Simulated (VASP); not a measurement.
# K2TaNbO6 (Fm-3m) in VASP: single point with PBEsol

Aim: the single point of K2TaNbO6 with PBEsol.

Program: VASP 6.6.1. These are calculated values, not measurements. Logs are shortened: lines on timing, memory, paths and dates and some standing lists are left out, and cuts for length are marked.

## Step 1: The cell of the first run

The structure is cubic, space group Fm-3m (No. 225). Conventional cell: a = 7.972 Å, b = 7.972 Å, c = 7.972 Å, α = 90.00°, β = 90.00°, γ = 90.00°. K (site symmetry -43m) has 12 O at 2.82 Å and 4 Ta at 3.45 Å and 4 Nb at 3.45 Å within 3.7 Å. Within 2.6 Å of Ta (site symmetry m-3m) lie 6 O at 1.99 Å. Nb (site symmetry m-3m) has 6 O at 1.99 Å within 2.6 Å. Within 2.6 Å of O (site symmetry 4mm) lie 1 Ta at 1.99 Å and 1 Nb at 1.99 Å.

## Step 2: Single point, PBEsol

The input, INCAR:

```
SYSTEM = K2TaNbO6
  PREC = Accurate
  ENCUT = 520
  EDIFF = 1E-6
  ISMEAR = -1
  SIGMA = 0.02
  LREAL = .FALSE.
  LASPH = .TRUE.
  NELM = 100
  ALGO = Normal
  ISIF = 2
  LWAVE = .FALSE.
  LCHARG = .TRUE.
  GGA = PS
  LELF = .TRUE.
  LVHAR = .TRUE.
  NBANDS = 50
```

The input, KPOINTS:

```
Automatic mesh
0
G
  10 10 10
  0 0 0
```

The input, POSCAR:

```
K2TaNbO6
1.0
    0.0000000000      3.9859491249      3.9859491249
    3.9859491249      0.0000000000      3.9859491249
    3.9859491249      3.9859491249      0.0000000000
K Ta Nb O
2 1 1 6
Direct
    0.2500000000      0.2500000000      0.2500000000
    0.7500000000      0.7500000000      0.7500000000
    0.5000000000      0.5000000000      0.5000000000
    0.0000000000      0.0000000000      0.0000000000
    0.7499960678      0.2500039322      0.2500039322
    0.2500039322      0.7499960678      0.7499960678
    0.2500039322      0.7499960678      0.2500039322
    0.7499960678      0.2500039322      0.7499960678
    0.2500039322      0.2500039322      0.7499960678
    0.7499960678      0.7499960678      0.2500039322
```

Potentials or basis: VASP PAW PBE potentials, release 64 (K_sv, Ta_pv, Nb_sv, O).

Command:

```sh
> cat potpaw_PBE.64/K_sv/POTCAR potpaw_PBE.64/Ta_pv/POTCAR potpaw_PBE.64/Nb_sv/POTCAR potpaw_PBE.64/O/POTCAR > POTCAR
> mpirun -np 1 vasp_std > vasp.out
```

OUTCAR:

```text
SYSTEM = K2TaNbO6
   PREC = Accurate
   ENCUT = 520
   EDIFF = 1E-6
   ISMEAR = -1
   LREAL = .FALSE.
   LASPH = .TRUE.
   NELM = 100
   ISIF = 2
   GGA = PS

 ion  position               nearest neighbor table
   1  0.250  0.250  0.250-   5 2.82   7 2.82   9 2.82   6 2.82   8 2.82   9 2.82   6 2.82   7 2.82
                            10 2.82   5 2.82   8 2.82  10 2.82   3 3.45   3 3.45   3 3.45   3 3.45
   2  0.750  0.750  0.750-   6 2.82   7 2.82   9 2.82   5 2.82   8 2.82   9 2.82   5 2.82   7 2.82
                            10 2.82   6 2.82   8 2.82  10 2.82   3 3.45   3 3.45   3 3.45   3 3.45
   3  0.500  0.500  0.500-   5 1.99   6 1.99   7 1.99   8 1.99   9 1.99  10 1.99   1 3.45   1 3.45
                             1 3.45   2 3.45   1 3.45   2 3.45   2 3.45   2 3.45
   4  0.000  0.000  0.000-   5 1.99   6 1.99   7 1.99   8 1.99   9 1.99  10 1.99
   5  0.750  0.250  0.250-   3 1.99   4 1.99   1 2.82   1 2.82   2 2.82   2 2.82
   6  0.250  0.750  0.750-   3 1.99   4 1.99   2 2.82   1 2.82   1 2.82   2 2.82
   7  0.250  0.750  0.250-   3 1.99   4 1.99   1 2.82   1 2.82   2 2.82   2 2.82
   8  0.750  0.250  0.750-   3 1.99   4 1.99   2 2.82   1 2.82   1 2.82   2 2.82
   9  0.250  0.250  0.750-   3 1.99   4 1.99   1 2.82   1 2.82   2 2.82   2 2.82
  10  0.750  0.750  0.250-   3 1.99   4 1.99   2 2.82   1 2.82   1 2.82   2 2.82

  LATTYP: Found a face centered cubic cell.
 ALAT       =     7.9718982498

  Lattice vectors:

 A1 = (   0.0000000000,   3.9859491249,   3.9859491249)
 A2 = (   3.9859491249,   0.0000000000,   3.9859491249)
 A3 = (   3.9859491249,   3.9859491249,   0.0000000000)

Analysis of symmetry for initial positions (statically):
=====================================================================
 Subroutine PRICEL returns:
 Original cell was already a primitive cell.

 Routine SETGRP: Setting up the symmetry group for a
 face centered cubic supercell.

 Subroutine GETGRP returns: Found 48 space group operations
 (whereof 48 operations were pure point group operations)
 out of a pool of 48 trial point group operations.

The static configuration has the point symmetry O_h .

Analysis of symmetry for dynamics (positions and initial velocities):
=====================================================================
 Subroutine PRICEL returns:
 Original cell was already a primitive cell.

 Routine SETGRP: Setting up the symmetry group for a
 face centered cubic supercell.

 Subroutine GETGRP returns: Found 48 space group operations
 (whereof 48 operations were pure point group operations)
 out of a pool of 48 trial point group operations.

The dynamic configuration has the point symmetry O_h .

 Subroutine INISYM returns: Found 48 space group operations
 (whereof 48 operations are pure point group operations),
 and found     1 'primitive' translations

----------------------------------------------------------------------------------------

                                     Primitive cell

  volume of cell :     126.6558

  direct lattice vectors                    reciprocal lattice vectors
     0.000000000  3.985949125  3.985949125    -0.125440638  0.125440638  0.125440638
     3.985949125  0.000000000  3.985949125     0.125440638 -0.125440638  0.125440638
     3.985949125  3.985949125  0.000000000     0.125440638  0.125440638 -0.125440638

  length of vectors
     5.636983311  5.636983311  5.636983311     0.217269558  0.217269558  0.217269558

  position of ions in fractional coordinates (direct lattice)
     0.250000000  0.250000000  0.250000000
     0.750000000  0.750000000  0.750000000
     0.500000000  0.500000000  0.500000000
     0.000000000  0.000000000  0.000000000
     0.749996068  0.250003932  0.250003932
     0.250003932  0.749996068  0.749996068
     0.250003932  0.749996068  0.250003932
     0.749996068  0.250003932  0.749996068
     0.250003932  0.250003932  0.749996068
     0.749996068  0.749996068  0.250003932

  ion indices of the primitive-cell ions
   primitive index   ion index
                 1           1
                 2           2
                 3           3
                 4           4
                 5           5
                 6           6
                 7           7
                 8           8
                 9           9
                10          10

----------------------------------------------------------------------------------------

 KPOINTS: Automatic mesh

Automatic generation of k-mesh.
 Grid dimensions read from file:
 generate k-points for:   10   10   10

 Generating k-lattice:

  Cartesian coordinates                     Fractional coordinates (reciprocal lattice)
    -0.012544064  0.012544064  0.012544064     0.100000000  0.000000000  0.000000000
     0.012544064 -0.012544064  0.012544064     0.000000000  0.100000000  0.000000000
     0.012544064  0.012544064 -0.012544064     0.000000000  0.000000000  0.100000000

  Length of vectors
     0.021726956  0.021726956  0.021726956

  Shift w.r.t. Gamma in fractional coordinates (k-lattice)
     0.000000000  0.000000000  0.000000000

 Subroutine IBZKPT returns following result:
 ===========================================

 Found     47 irreducible k-points:

 Following reciprocal coordinates:
            Coordinates               Weight
  0.000000  0.000000  0.000000      1.000000
  0.100000  0.000000  0.000000      8.000000
  0.200000  0.000000  0.000000      8.000000
  0.300000  0.000000  0.000000      8.000000
  0.400000  0.000000  0.000000      8.000000
  0.500000  0.000000  0.000000      4.000000
[... 16 lines left out ...]
  0.300000  0.300000  0.000000      6.000000
  0.400000  0.300000  0.000000     24.000000
 [... further k-points ...]
   k-points           NKPTS =     47   k-points in BZ     NKDIM =     47   number of bands    NBANDS=     50
   number of dos      NEDOS =    301   number of ions     NIONS =     10
   total plane-waves  NPLWV =  74088
   dimension x,y,z NGX =    42 NGY =   42 NGZ =   42
   dimension x,y,z NGXF=    84 NGYF=   84 NGZF=   84
   ions per type =               2   1   1   6
   NGX,Y,Z   is equivalent  to a cutoff of  12.39, 12.39, 12.39 a.u.
   NGXF,Y,Z  is equivalent  to a cutoff of  24.77, 24.77, 24.77 a.u.
 SYSTEM =  K2TaNbO6
   PREC   = accura    normal or accurate (medium, high low for compatibility)
   ISTART =      0    job   : 0-new  1-cont  2-samecut
   ICHARG =      2    charge: 1-file 2-atom 10-const
   ISPIN  =      1    spin polarized calculation?
   LNONCOLLINEAR =      F non collinear calculations
   LSORBIT =      F    spin-orbit coupling
   LASPH  =      T    aspherical Exc in radial PAW
   ENCUT  =  520.0 eV  38.22 Ry    6.18 a.u.  10.48 10.48 10.48*2*pi/ulx,y,z
   NELM   =    100;   NELMIN=  2; NELMDL= -5     # of ELM steps
   EDIFF  = 0.1E-05   stopping-criterion for ELM
   LREAL  =      F    real-space projection
   EDIFFG = 0.1E-04   stopping-criterion for IOM
   NSW    =      0    number of steps for IOM
   IBRION =     -1    ionic relax: 0-MD 1-quasi-New 2-CG
   NFREE  =      0    steps in history (QN), initial steepest desc. (CG)
   ISIF   =      2    stress and relaxation
   ISYM   =      2    0-nonsym 1-usesym 2-fastsym
   POTIM  = 0.5000    time-step for ionic-motion
   TEBEG  =    0.0;   TEEND  =   0.0 temperature during run
   PSTRESS=    0.0 pullay stress
   NELECT =      78.0000    total number of electrons
   NUPDOWN=      -1.0000    fix difference up-down
   EMIN   =  10.00;   EMAX   =-10.00  energy-range for DOS
   EFERMI =   0.00;   METHOD = LEGACY
   ISMEAR =    -1;   SIGMA  =   0.02  broadening in eV -4-tet -1-fermi 0-gaus
   EFERMI_NEDOS =   21; number of points for ismear=-14 and -15
   IALGO  =     38    algorithm
   IMIX   =      4    mixing-type and parameters
     AMIX     =   0.40;   BMIX     =  1.00
     AMIX_MAG =   1.60;   BMIX_MAG =  1.00
  volume/ion in A,a.u.               =      12.67        85.47
  Fermi-wavevector in a.u.,A,eV,Ry     =   1.392829  2.632066 26.394948  1.939974
  Thomas-Fermi vector in A             =   2.516534
   LORBIT       =      0    0 simple, 1 ext, 2 COOP (PROOUT), +10 PAW based schemes
   GGA     = PS    functional components
   LHFCALC =     F    Hartree Fock is set to
   AEXX    =    0.0000 exact exchange contribution
   IVDW    =     0    specifies the selected vdW correction
   LEPSILON=     F    determine dielectric tensor
   LRPA    =     F    only Hartree local field effects (RPA)
 non-spin polarized calculation
  energy-cutoff  :      520.00
  volume of cell :      126.66
 maximum number of plane-waves:      3479
 NGX is ok and might be reduce to    42
   NGX = 21   NGY = 21   NGZ = 21

 number of electron      78.0000046 magnetization

 Free energy of the ion-electron system (eV)
  ---------------------------------------------------
  ext. energy  EPLUGINS =         0.00000000
  ---------------------------------------------------
  free energy    TOTEN  =       -83.61821660 eV

  energy without entropy =      -83.61821660  energy(sigma->0) =      -83.61821660

 E-fermi :   3.0256     XC(G=0): -11.1364

 val. band max:        2.4801208639   @ k =   0.0000   0.0000   0.0000
 cond. band min:       4.2472898899   @ k =   0.0000   0.0000   0.0000
 fundamental gap:      1.7671690260
 Fermi energy:         3.0256280928

 k-point     1 :       0.0000    0.0000    0.0000
  band No.  band energies     occupation
      1     -52.2799      2.00000
      2     -31.6049      2.00000
      3     -31.6049      2.00000
      4     -31.6049      2.00000
      5     -28.4613      2.00000
      6     -28.4613      2.00000
[... 42 lines left out ...]
     49      10.3833      0.00000
     50      10.3833      0.00000

 k-point     2 :       0.1000    0.0000    0.0000
  band No.  band energies     occupation
      1     -52.2799      2.00000
      2     -31.6049      2.00000
      3     -31.6049      2.00000
      4     -31.6049      2.00000
      5     -28.4617      2.00000
      6     -28.4614      2.00000
[... 42 lines left out ...]
     49      10.4866      0.00000
     50      10.4866      0.00000

 k-point     3 :       0.2000    0.0000    0.0000
  band No.  band energies     occupation
      1     -52.2799      2.00000
      2     -31.6050      2.00000
      3     -31.6047      2.00000
      4     -31.6047      2.00000
      5     -28.4627      2.00000
      6     -28.4619      2.00000
[... 42 lines left out ...]
     49      10.7818      0.00000
     50      10.7820      0.00000

 k-point     4 :       0.3000    0.0000    0.0000
  band No.  band energies     occupation
      1     -52.2799      2.00000
      2     -31.6052      2.00000
      3     -31.6046      2.00000
      4     -31.6046      2.00000
      5     -28.4640      2.00000
      6     -28.4624      2.00000
[... 999 lines left out ...]
 k-point    23 :       0.3000    0.3000    0.0000
  band No.  band energies     occupation
      1     -52.2799      2.00000
      2     -31.6052      2.00000
      3     -31.6052      2.00000
      4     -31.6051      2.00000
      5     -28.4643      2.00000
      6     -28.4615      2.00000
[... 42 lines left out ...]
     49      11.3394      0.00000
     50      11.3470      0.00000

 k-point    24 :       0.4000    0.3000    0.0000
  band No.  band energies     occupation
      1     -52.2799      2.00000
      2     -31.6054      2.00000
      3     -31.6052      2.00000
      4     -31.6051      2.00000
      5     -28.4640      2.00000
      6     -28.4618      2.00000
[... 42 lines left out ...]
     49      11.4247      0.00000
     50      11.6068      0.00000

 [... further k-points ...]

------------------------ aborting loop because EDIFF is reached ----------------------------------------

  FORCE on cell =-STRESS in cart. coord.  units (eV):
  Direction    XX          YY          ZZ          XY          YZ          ZX
  --------------------------------------------------------------------------------------
  -------------------------------------------------------------------------------------
  Total        0.2567715      0.2567715      0.2567715     -0.0000000     -0.0000000      0.0000000
  in kB        3.2481207      3.2481207      3.2481207     -0.0000000     -0.0000000      0.0000000
  external PRESSURE =       3.2481207 kB  Pullay stress =       0.0000000 kB

 VOLUME and BASIS-vectors are now :
 -----------------------------------------------------------------------------
  energy-cutoff  :      520.00
  volume of cell :      126.66
      direct lattice vectors                 reciprocal lattice vectors
     0.000000000  3.985949125  3.985949125    -0.125440638  0.125440638  0.125440638
     3.985949125  0.000000000  3.985949125     0.125440638 -0.125440638  0.125440638
     3.985949125  3.985949125  0.000000000     0.125440638  0.125440638 -0.125440638

 POSITION                                       TOTAL-FORCE (eV/Angst)
 -----------------------------------------------------------------------------------
      1.99297      1.99297      1.99297         0.000000      0.000000     -0.000000
      5.97892      5.97892      5.97892         0.000000      0.000000     -0.000000
      3.98595      3.98595      3.98595         0.000000      0.000000     -0.000000
      0.00000      0.00000      0.00000         0.000000      0.000000     -0.000000
      1.99301      3.98595      3.98595        -0.076720      0.000000      0.000000
      5.97889      3.98595      3.98595         0.076720      0.000000      0.000000
      3.98595      1.99301      3.98595         0.000000     -0.076720      0.000000
      3.98595      5.97889      3.98595         0.000000      0.076720      0.000000
      3.98595      3.98595      1.99301         0.000000      0.000000     -0.076720
      3.98595      3.98595      5.97889         0.000000      0.000000      0.076720
 -----------------------------------------------------------------------------------
    total drift:                               -0.000000      0.000000      0.000000

  FREE ENERGIE OF THE ION-ELECTRON SYSTEM (eV)
  ---------------------------------------------------
  free  energy   TOTEN  =       -83.6182165977 eV

  energy  without entropy=      -83.6182165977  energy(sigma->0) =      -83.61821660
```

Run time: 3.7 min. Hardware: 1 thread of Intel Xeon 6975P-C (Granite Rapids), shared host; peak memory 0.43 GiB.

Results:

- Free energy: -83.6182 eV
- Pressure: 0.3 GPa
- Band gap on the k mesh: 1.77 eV

Caveat: the PAW data sets were made with another functional, which shifts forces and pressure a little; spin-orbit coupling is left out, which moves the levels of the heavy elements. A k mesh can miss the band edges.
